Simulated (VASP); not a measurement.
# A single sheet of ScHCl: what the settings do to the work function, part 4 of 5

Wanted: the error that each setting leaves in the work function or ionisation potential of a single sheet of ScHCl.

VASP 6.6.1, plane waves and PAW; the level of theory is named at each step.

So far, highest filled level below the vacuum (eV): step 2 (the base run) 4.14; step 3 (another mesh, mesh points along a 3, k-mesh 3×3×1) 4.02; step 11 (a lower cutoff, ENCUT 210) 4.13; step 12 (a lower cutoff, ENCUT 280) 4.14.

**13. Another smearing width, SIGMA 0.02**

Level of this step: LDA; plane waves and PAW (Cl, Sc_sv, H) (VASP).

The width trades sharpness at the Fermi level against the mesh needed.

INCAR reads:

```
SYSTEM = ScHCl
PREC = Normal
ENCUT = 350
EDIFF = 1E-06
NELM = 120
ISMEAR = 0
SIGMA = 0.02
LREAL = .FALSE.
ALGO = Normal
GGA = CA
NBANDS = 25
LORBIT = 11
LWAVE = .FALSE.
LCHARG = .FALSE.
KPAR = 4
IDIPOL = 3
LDIPOL = .TRUE.
DIPOL = 0.5 0.5 0.5
LVHAR = .TRUE.
LVACPOTAV = .TRUE.
```

POSCAR reads:

```
ScHCl
1.0
    3.4952533660      0.0000000000      0.0000000000
   -1.7476266830      3.0269782080      0.0000000000
    0.0000000000      0.0000000000     20.7437988004
Cl Sc H
2 2 2
Direct
    0.3333333330      0.6666666670      0.6384461650
    0.3333333330      0.6666666670      0.3615538350
    0.6666666670      0.3333333330      0.5604788170
    0.0000000000      0.0000000000      0.4395211830
    0.0000000000      0.0000000000      0.5360099470
    0.6666666670      0.3333333330      0.4639900530
```

KPOINTS reads:

```
Automatic mesh
0
Gamma
9 9 1
0 0 0
```

PAW data sets: Cl, Sc_sv and H (PBE family, release 64).

Launch:

```bash
$ mpirun -np 4 vasp_std
```

Output:

```text
[... set-up lines as in an earlier step ...]
 entering main loop
       N       E                     dE             d eps       ncg     rms          rms(c)
DAV:   1     0.460041216106E+03    0.46004E+03   -0.15030E+04   736   0.954E+02
DAV:   2     0.279177287734E+02   -0.43212E+03   -0.42637E+03   776   0.455E+02
DAV:   3    -0.339687541409E+02   -0.61886E+02   -0.61235E+02  1032   0.150E+02
DAV:   4    -0.368816045338E+02   -0.29129E+01   -0.29039E+01   904   0.292E+01
[...]
DAV:  23    -0.333696171607E+02   -0.13906E-05   -0.12476E-07   390   0.481E-03    0.123E-03
DAV:  24    -0.333696195169E+02   -0.23562E-05   -0.32658E-07   521   0.480E-03    0.126E-03
DAV:  25    -0.333696196116E+02   -0.94616E-07   -0.77139E-08   390   0.466E-03
 [... a notice as in an earlier step ...]

   1 F= -.33369620E+02 E0= -.33369085E+02  d E =-.106989E-02
```

Elapsed: 21 s, on 4 MPI ranks of AMD EPYC 7R43, shared host; peak memory 0.54 GiB; 80 s of CPU time.

From OUTCAR (step 13):

```text
  Total       -2.9606109     -2.9606109     -2.6778819     -0.0000000      0.0000000      0.0000000
  in kB      -21.6130307    -21.6130307    -19.5490541     -0.0000000      0.0000000      0.0000000
  external PRESSURE =     -20.9250385 kB  Pullay stress =       0.0000000 kB

 POSITION                                       TOTAL-FORCE (eV/Angst)
 -----------------------------------------------------------------------------------
     -0.00000      2.01799     13.24380        -0.000000      0.000000     -0.493003
     -0.00000      2.01799      7.50000         0.000000      0.000000      0.493003
      1.74763      1.00899     11.62646        -0.000000      0.000000      0.182375
      0.00000      0.00000      9.11734        -0.000000      0.000000     -0.182375
      0.00000      0.00000     11.11888         0.000000      0.000000     -0.018140
      1.74763      1.00899      9.62492        -0.000000      0.000000      0.018140
 -----------------------------------------------------------------------------------
    total drift:                                0.000000     -0.000000      0.000187

  FREE ENERGIE OF THE ION-ELECTRON SYSTEM (eV)
  ---------------------------------------------------
  free  energy   TOTEN  =       -33.3696196116 eV

  energy  without entropy=      -33.3685497170  energy(sigma->0) =      -33.36908466

[... 2 parts as in an earlier step ...]

[... 1 further part left out ...]
[key lines of the parts left out:]
E-fermi :  -0.4191
```

Numbers from this step:

- electronic cycles: 25
- free energy (TOTEN): -33.37 eV
- energy at zero smearing: -33.37 eV
- Fermi energy: -0.4191 eV
- dipole moment: 0, 0, 2.00e-6 e·Å
- vacuum levels: 3.72, 3.72 eV
- work functions of the upper and lower face: 4.139, 4.139 eV
- highest filled level below the vacuum: 4.139 eV

Against the base run its depth below the vacuum changes by -0.00 eV and the energy by +0.1 meV an atom.

**14. Another smearing width, SIGMA 0.4**

INCAR: that of step 13 with these lines changed.

```diff
@@ -6,3 +6,3 @@
 ISMEAR = 0
-SIGMA = 0.02
+SIGMA = 0.4
 LREAL = .FALSE.
```

POSCAR is that of step 13.

KPOINTS is that of step 13.

Launch:

```bash
$ mpirun -np 4 vasp_std
```

Output:

```text
[... set-up lines as in an earlier step ...]
 entering main loop
       N       E                     dE             d eps       ncg     rms          rms(c)
DAV:   1     0.459950889380E+03    0.45995E+03   -0.15030E+04   736   0.954E+02
DAV:   2     0.278083088843E+02   -0.43214E+03   -0.42633E+03   776   0.455E+02
DAV:   3    -0.339904960390E+02   -0.61799E+02   -0.60693E+02  1032   0.150E+02
DAV:   4    -0.369052732905E+02   -0.29148E+01   -0.29055E+01   904   0.292E+01
[...]
DAV:  23    -0.334174878827E+02   -0.21185E-05   -0.22905E-07   446   0.418E-03    0.686E-04
DAV:  24    -0.334174892460E+02   -0.13633E-05   -0.11566E-07   472   0.428E-03    0.575E-04
DAV:  25    -0.334174893276E+02   -0.81636E-07   -0.43270E-08   390   0.279E-03
 [... a notice as in an earlier step ...]

   1 F= -.33417489E+02 E0= -.33375188E+02  d E =-.846028E-01
```

Wall time 20 s (4 MPI ranks); peak memory 0.57 GiB; 76 s of CPU time.

From OUTCAR (step 14):

```text
  Total       -3.0589732     -3.0589732     -2.4000421     -0.0000000      0.0000000      0.0000000
  in kB      -22.3310943    -22.3310943    -17.5207700     -0.0000000      0.0000000      0.0000000
  external PRESSURE =     -20.7276529 kB  Pullay stress =       0.0000000 kB

 POSITION                                       TOTAL-FORCE (eV/Angst)
 -----------------------------------------------------------------------------------
     -0.00000      2.01799     13.24380        -0.000000      0.000000     -0.498371
     -0.00000      2.01799      7.50000         0.000000     -0.000000      0.498371
      1.74763      1.00899     11.62646         0.000000      0.000000      0.317865
      0.00000      0.00000      9.11734        -0.000000     -0.000000     -0.317865
      0.00000      0.00000     11.11888        -0.000000      0.000000     -0.039593
      1.74763      1.00899      9.62492         0.000000      0.000000      0.039593
 -----------------------------------------------------------------------------------
    total drift:                                0.000000     -0.000000      0.000186

  FREE ENERGIE OF THE ION-ELECTRON SYSTEM (eV)
  ---------------------------------------------------
  free  energy   TOTEN  =       -33.4174893276 eV

  energy  without entropy=      -33.3328865256  energy(sigma->0) =      -33.37518793

[... 2 parts as in an earlier step ...]

[... 1 further part left out ...]
[key lines of the parts left out:]
E-fermi :  -0.5379
```

This step gave:

* free energy (TOTEN): -33.42 eV
* energy at zero smearing: -33.38 eV
* Fermi energy: -0.5379 eV
* vacuum levels: 3.725, 3.725 eV
* work functions of the upper and lower face: 4.263, 4.263 eV
* highest filled level below the vacuum: 4.263 eV

Against the base run its depth below the vacuum changes by +0.12 eV and the energy by -0.9 meV an atom.

**15. All levels side by side**

Times are for 4 MPI ranks of AMD EPYC 7R43, shared host. The runs compared:

```csv
no.,run,electronic cycles,cutoff used less the lowest (eV),free energy (TOTEN) (eV),pressure (GPa),highest filled level below the vacuum (eV),time,memory (GiB)
1,base run,25,140,-33.37,-2.099,4.141,19 s,0.55
2,series over the cutoff,23,0,-33.14,-6.452,4.131,9.4 s,0.49
3,series over the cutoff,24,70,-33.35,-2.523,4.141,15 s,0.48
4,series over the smearing,25,140,-33.37,-2.093,4.139,21 s,0.54
5,series over the smearing,25,140,-33.42,-2.073,4.263,20 s,0.57
```

**16. Another level, functional PBE, disp none**

This step: PBE; plane waves and PAW (Cl, Sc_sv, H) (VASP 6.6.1).

Beside the numerical settings stands the choice of exchange and correlation.

INCAR: that of step 14 with these lines changed.

```diff
@@ -6,6 +6,6 @@
 ISMEAR = 0
-SIGMA = 0.4
+SIGMA = 0.05
 LREAL = .FALSE.
 ALGO = Normal
-GGA = CA
+GGA = PE
 NBANDS = 25
```

POSCAR is that of step 14.

KPOINTS is that of step 14.

Launch:

```bash
$ mpirun -np 4 vasp_std
```

Output:

```text
[banner, memory and clock lines left out]
running    4 mpi-ranks, on    1 nodes
 distrk:  each k-point on    1 cores,    4 groups
 distr:  one band on    1 cores,    1 groups

 POSCAR found type information on POSCAR ClScH
 POSCAR found :  3 types and       6 ions
 LDA part: xc-table for (Slater+PW92), standard interpolation
 POSCAR, INCAR and KPOINTS ok, starting setup
 FFT: planning ... GRIDC
 FFT: planning ... GRID_SOFT
 FFT: planning ... GRID
 WAVECAR not read
 entering main loop
       N       E                     dE             d eps       ncg     rms          rms(c)
DAV:   1     0.466643306938E+03    0.46664E+03   -0.15032E+04   728   0.954E+02
DAV:   2     0.288590212588E+02   -0.43778E+03   -0.43266E+03   792   0.459E+02
DAV:   3    -0.319613914911E+02   -0.60820E+02   -0.58626E+02  1016   0.151E+02
DAV:   4    -0.346985316227E+02   -0.27371E+01   -0.27295E+01   888   0.288E+01
DAV:   5    -0.347743949183E+02   -0.75863E-01   -0.75728E-01   992   0.517E+00    0.142E+01
DAV:   6    -0.315569413193E+02    0.32175E+01   -0.81119E+00   862   0.270E+01    0.554E+00
DAV:   7    -0.311232991908E+02    0.43364E+00   -0.19525E+00   912   0.979E+00    0.183E+00
DAV:   8    -0.311040584067E+02    0.19241E-01   -0.34362E-01   895   0.537E+00    0.659E-01
DAV:   9    -0.310996158242E+02    0.44426E-02   -0.49374E-02   880   0.206E+00    0.445E-01
DAV:  10    -0.310981862455E+02    0.14296E-02   -0.14711E-02   895   0.123E+00    0.237E-01
DAV:  11    -0.310968170214E+02    0.13692E-02   -0.60697E-03   896   0.679E-01    0.102E-01
DAV:  12    -0.310968639970E+02   -0.46976E-04   -0.95926E-04  1032   0.256E-01    0.526E-02
DAV:  13    -0.310970036836E+02   -0.13969E-03   -0.18049E-04   856   0.126E-01    0.387E-02
DAV:  14    -0.310973717021E+02   -0.36802E-03   -0.67819E-04   816   0.934E-02    0.373E-02
DAV:  15    -0.310975383837E+02   -0.16668E-03   -0.41857E-05   808   0.537E-02    0.144E-02
DAV:  16    -0.310976152417E+02   -0.76858E-04   -0.23217E-05   896   0.284E-02    0.200E-02
DAV:  17    -0.310976672142E+02   -0.51972E-04   -0.14215E-05   607   0.201E-02    0.238E-03
DAV:  18    -0.310976916606E+02   -0.24446E-04   -0.32831E-06   701   0.137E-02    0.270E-03
DAV:  19    -0.310977032756E+02   -0.11615E-04   -0.94000E-07   579   0.920E-03    0.119E-03
DAV:  20    -0.310977180174E+02   -0.14742E-04   -0.34762E-07   543   0.652E-03    0.104E-03
DAV:  21    -0.310977293849E+02   -0.11367E-04   -0.37504E-07   519   0.612E-03    0.965E-04
DAV:  22    -0.310977394844E+02   -0.10100E-04   -0.49518E-07   536   0.542E-03    0.112E-03
DAV:  23    -0.310977409826E+02   -0.14982E-05   -0.13478E-07   522   0.449E-03    0.559E-04
DAV:  24    -0.310977410700E+02   -0.87360E-07   -0.54337E-08   390   0.269E-03
 [... a notice as in an earlier step ...]

   1 F= -.31097741E+02 E0= -.31096389E+02  d E =-.270395E-02
```

It took 24 s on 4 MPI ranks; peak memory 0.61 GiB; 92 s of CPU time.

Parts of OUTCAR (step 16):

```text
   NELECT =      38.0000    total number of electrons

 E-fermi :  -0.0889

 k-point     1 :       0.0000    0.0000    0.0000
  band No.  band energies     occupation
    ...
     14      -4.6974      2.00000
     15      -4.6974      2.00000
     16      -4.6607      2.00000
     17      -4.6607      2.00000
     18      -4.1481      2.00000
     19       0.2672      0.00000
     20       0.2672      0.00000
     21       0.4496      0.00000
     22       0.6752      0.00000
     23       0.6752      0.00000
    ...

  Total        0.1267412      0.1267412     -0.0748811     -0.0000000      0.0000000      0.0000000
  in kB        0.9252354      0.9252354     -0.5466462     -0.0000000      0.0000000      0.0000000
  external PRESSURE =       0.4346082 kB  Pullay stress =       0.0000000 kB

 POSITION                                       TOTAL-FORCE (eV/Angst)
 -----------------------------------------------------------------------------------
     -0.00000      2.01799     13.24380         0.000000      0.000000      0.032217
     -0.00000      2.01799      7.50000         0.000000      0.000000     -0.032217
      1.74763      1.00899     11.62646         0.000000      0.000000      0.025202
      0.00000      0.00000      9.11734         0.000000      0.000000     -0.025202
      0.00000      0.00000     11.11888        -0.000000      0.000000      0.003802
      1.74763      1.00899      9.62492         0.000000      0.000000     -0.003802
 -----------------------------------------------------------------------------------
    total drift:                                0.000001     -0.000000      0.000190

  FREE ENERGIE OF THE ION-ELECTRON SYSTEM (eV)
  ---------------------------------------------------
  free  energy   TOTEN  =       -31.0977410700 eV

  energy  without entropy=      -31.0950371205  energy(sigma->0) =      -31.09638910

 vacuum level on the upper side and lower side of the slab         3.729         3.729

[... 10 parts as in an earlier step ...]

[... 8 further parts left out ...]
```

Numbers from this step:

```
electronic cycles                          : 24
free energy (TOTEN)                        : -31.10 eV
energy at zero smearing                    : -31.10 eV
Fermi energy                               : -0.0889 eV
vacuum levels                              : 3.729, 3.729 eV
work functions of the upper and lower face : 3.818, 3.818 eV
highest filled level below the vacuum      : 3.818 eV
```

Against the base run its depth below the vacuum changes by -0.32 eV.

**17. Another level, functional PBEsol, disp none**

This step: PBEsol; plane waves and PAW (Cl, Sc_sv, H) (VASP 6.6.1).

INCAR: that of step 16 with these lines changed.

```diff
@@ -9,3 +9,3 @@
 ALGO = Normal
-GGA = PE
+GGA = PS
 NBANDS = 25
```

POSCAR is that of step 16.

KPOINTS is that of step 16.

Launch:

```bash
$ mpirun -np 4 vasp_std
```

Output:

```text
[banner, memory and clock lines left out]
running    4 mpi-ranks, on    1 nodes
[...]
[... a notice as in an earlier step ...]

 LDA part: xc-table for (Slater+PW92), standard interpolation
 POSCAR, INCAR and KPOINTS ok, starting setup
[...]
entering main loop
       N       E                     dE             d eps       ncg     rms          rms(c)
DAV:   1     0.464894829963E+03    0.46489E+03   -0.15004E+04   728   0.954E+02
DAV:   2     0.269844301808E+02   -0.43791E+03   -0.43277E+03   792   0.459E+02
DAV:   3    -0.331560459292E+02   -0.60140E+02   -0.57990E+02  1024   0.151E+02
DAV:   4    -0.358522454744E+02   -0.26962E+01   -0.26884E+01   896   0.287E+01
[...]
DAV:  23    -0.322884225714E+02   -0.10922E-05   -0.11522E-07   393   0.455E-03    0.584E-04
DAV:  24    -0.322884243056E+02   -0.17342E-05   -0.13475E-07   521   0.347E-03    0.862E-04
DAV:  25    -0.322884243828E+02   -0.77176E-07   -0.44639E-08   390   0.313E-03
 [... a notice as in an earlier step ...]

   1 F= -.32288424E+02 E0= -.32286690E+02  d E =-.346908E-02
```

The job ended after 22 s (4 MPI ranks; peak memory 0.62 GiB).

OUTCAR, selected parts (step 17):

```text
  Total       -1.6348817     -1.6348817     -1.4173618     -0.0000000      0.0000000      0.0000000
  in kB      -11.9349519    -11.9349519    -10.3470143     -0.0000000      0.0000000      0.0000000
  external PRESSURE =     -11.4056394 kB  Pullay stress =       0.0000000 kB

 POSITION                                       TOTAL-FORCE (eV/Angst)
 -----------------------------------------------------------------------------------
     -0.00000      2.01799     13.24380        -0.000000      0.000000     -0.251813
     -0.00000      2.01799      7.50000         0.000000     -0.000000      0.251813
      1.74763      1.00899     11.62646        -0.000000      0.000000      0.134042
      0.00000      0.00000      9.11734         0.000000      0.000000     -0.134042
      0.00000      0.00000     11.11888         0.000000      0.000000     -0.000016
      1.74763      1.00899      9.62492        -0.000000      0.000000      0.000016
 -----------------------------------------------------------------------------------
    total drift:                                0.000001     -0.000000      0.000187

  FREE ENERGIE OF THE ION-ELECTRON SYSTEM (eV)
  ---------------------------------------------------
  free  energy   TOTEN  =       -32.2884243828 eV

  energy  without entropy=      -32.2849553024  energy(sigma->0) =      -32.28668984

[... 2 parts as in an earlier step ...]

[... 1 further part left out ...]
[key lines of the parts left out:]
E-fermi :  -0.1680
```

The PAW data sets were made with PBE, which is usual practice but a small mismatch for other functionals.

Against the base run its depth below the vacuum changes by -0.27 eV.

**18. Another level, functional RPBE, disp none**

This step: RPBE; plane waves and PAW (Cl, Sc_sv, H) (VASP 6.6.1).

INCAR: that of step 17 with these lines changed.

```diff
@@ -9,3 +9,3 @@
 ALGO = Normal
-GGA = PS
+GGA = RP
 NBANDS = 25
```

POSCAR is that of step 17.

KPOINTS is that of step 17.

Launch:

```bash
$ mpirun -np 4 vasp_std
```

Output:

```text
[... set-up lines as in an earlier step ...]
 entering main loop
       N       E                     dE             d eps       ncg     rms          rms(c)
DAV:   1     0.467548419572E+03    0.46755E+03   -0.15030E+04   728   0.954E+02
DAV:   2     0.310372573207E+02   -0.43651E+03   -0.43120E+03   784   0.460E+02
DAV:   3    -0.306772073194E+02   -0.61714E+02   -0.59480E+02  1024   0.151E+02
DAV:   4    -0.334844606940E+02   -0.28073E+01   -0.27986E+01   904   0.286E+01
[...]
DAV:  21    -0.298498426629E+02   -0.82473E-05   -0.37588E-07   511   0.573E-03    0.107E-03
DAV:  22    -0.298498453580E+02   -0.26951E-05   -0.19746E-07   518   0.458E-03    0.132E-03
DAV:  23    -0.298498456714E+02   -0.31347E-06   -0.62940E-08   393   0.348E-03
 [... a notice as in an earlier step ...]

   1 F= -.29849846E+02 E0= -.29848789E+02  d E =-.211412E-02
```

Run time: 21 s. Hardware: 4 MPI ranks; peak memory 0.61 GiB.

From OUTCAR (step 18):

```text
  Total        1.5695242      1.5695242      1.0027288      0.0000000      0.0000000     -0.0000000
  in kB       11.4578290     11.4578290      7.3201134      0.0000000      0.0000000     -0.0000000
  external PRESSURE =      10.0785905 kB  Pullay stress =       0.0000000 kB

 POSITION                                       TOTAL-FORCE (eV/Angst)
 -----------------------------------------------------------------------------------
     -0.00000      2.01799     13.24380         0.000000      0.000000      0.254718
     -0.00000      2.01799      7.50000        -0.000000      0.000000     -0.254718
      1.74763      1.00899     11.62646         0.000000      0.000000     -0.051697
      0.00000      0.00000      9.11734        -0.000000      0.000000      0.051697
      0.00000      0.00000     11.11888         0.000000      0.000000      0.011321
      1.74763      1.00899      9.62492         0.000000      0.000000     -0.011321
 -----------------------------------------------------------------------------------
    total drift:                                0.000001     -0.000000      0.000191

  FREE ENERGIE OF THE ION-ELECTRON SYSTEM (eV)
  ---------------------------------------------------
  free  energy   TOTEN  =       -29.8498456714 eV

  energy  without entropy=      -29.8477315478  energy(sigma->0) =      -29.84878861

[... 2 parts as in an earlier step ...]

[... 1 further part left out ...]
[key lines of the parts left out:]
E-fermi :   0.0474
```

Against the base run its depth below the vacuum changes by -0.45 eV.

[end of part 4 of 5]

[Lines on the potential files, build, host, timing and source positions are cut from VASP's logs without a mark.]

[Logs are printed without paths, hosts, clocks, repeated set-up lines and the standing remarks that a program may print on its own settings, such as how far it seeks lower states.]

[Hosts, paths, dates, database ids (printed as entryN), source tags and the programs' standing remarks are cut or masked in the printed files.]

[Runs that stopped without an error message from VASP are left out.]

[In band tables of VASP the shares of atoms and orbitals are scaled to a sum of 1 inside the atoms' spheres.]
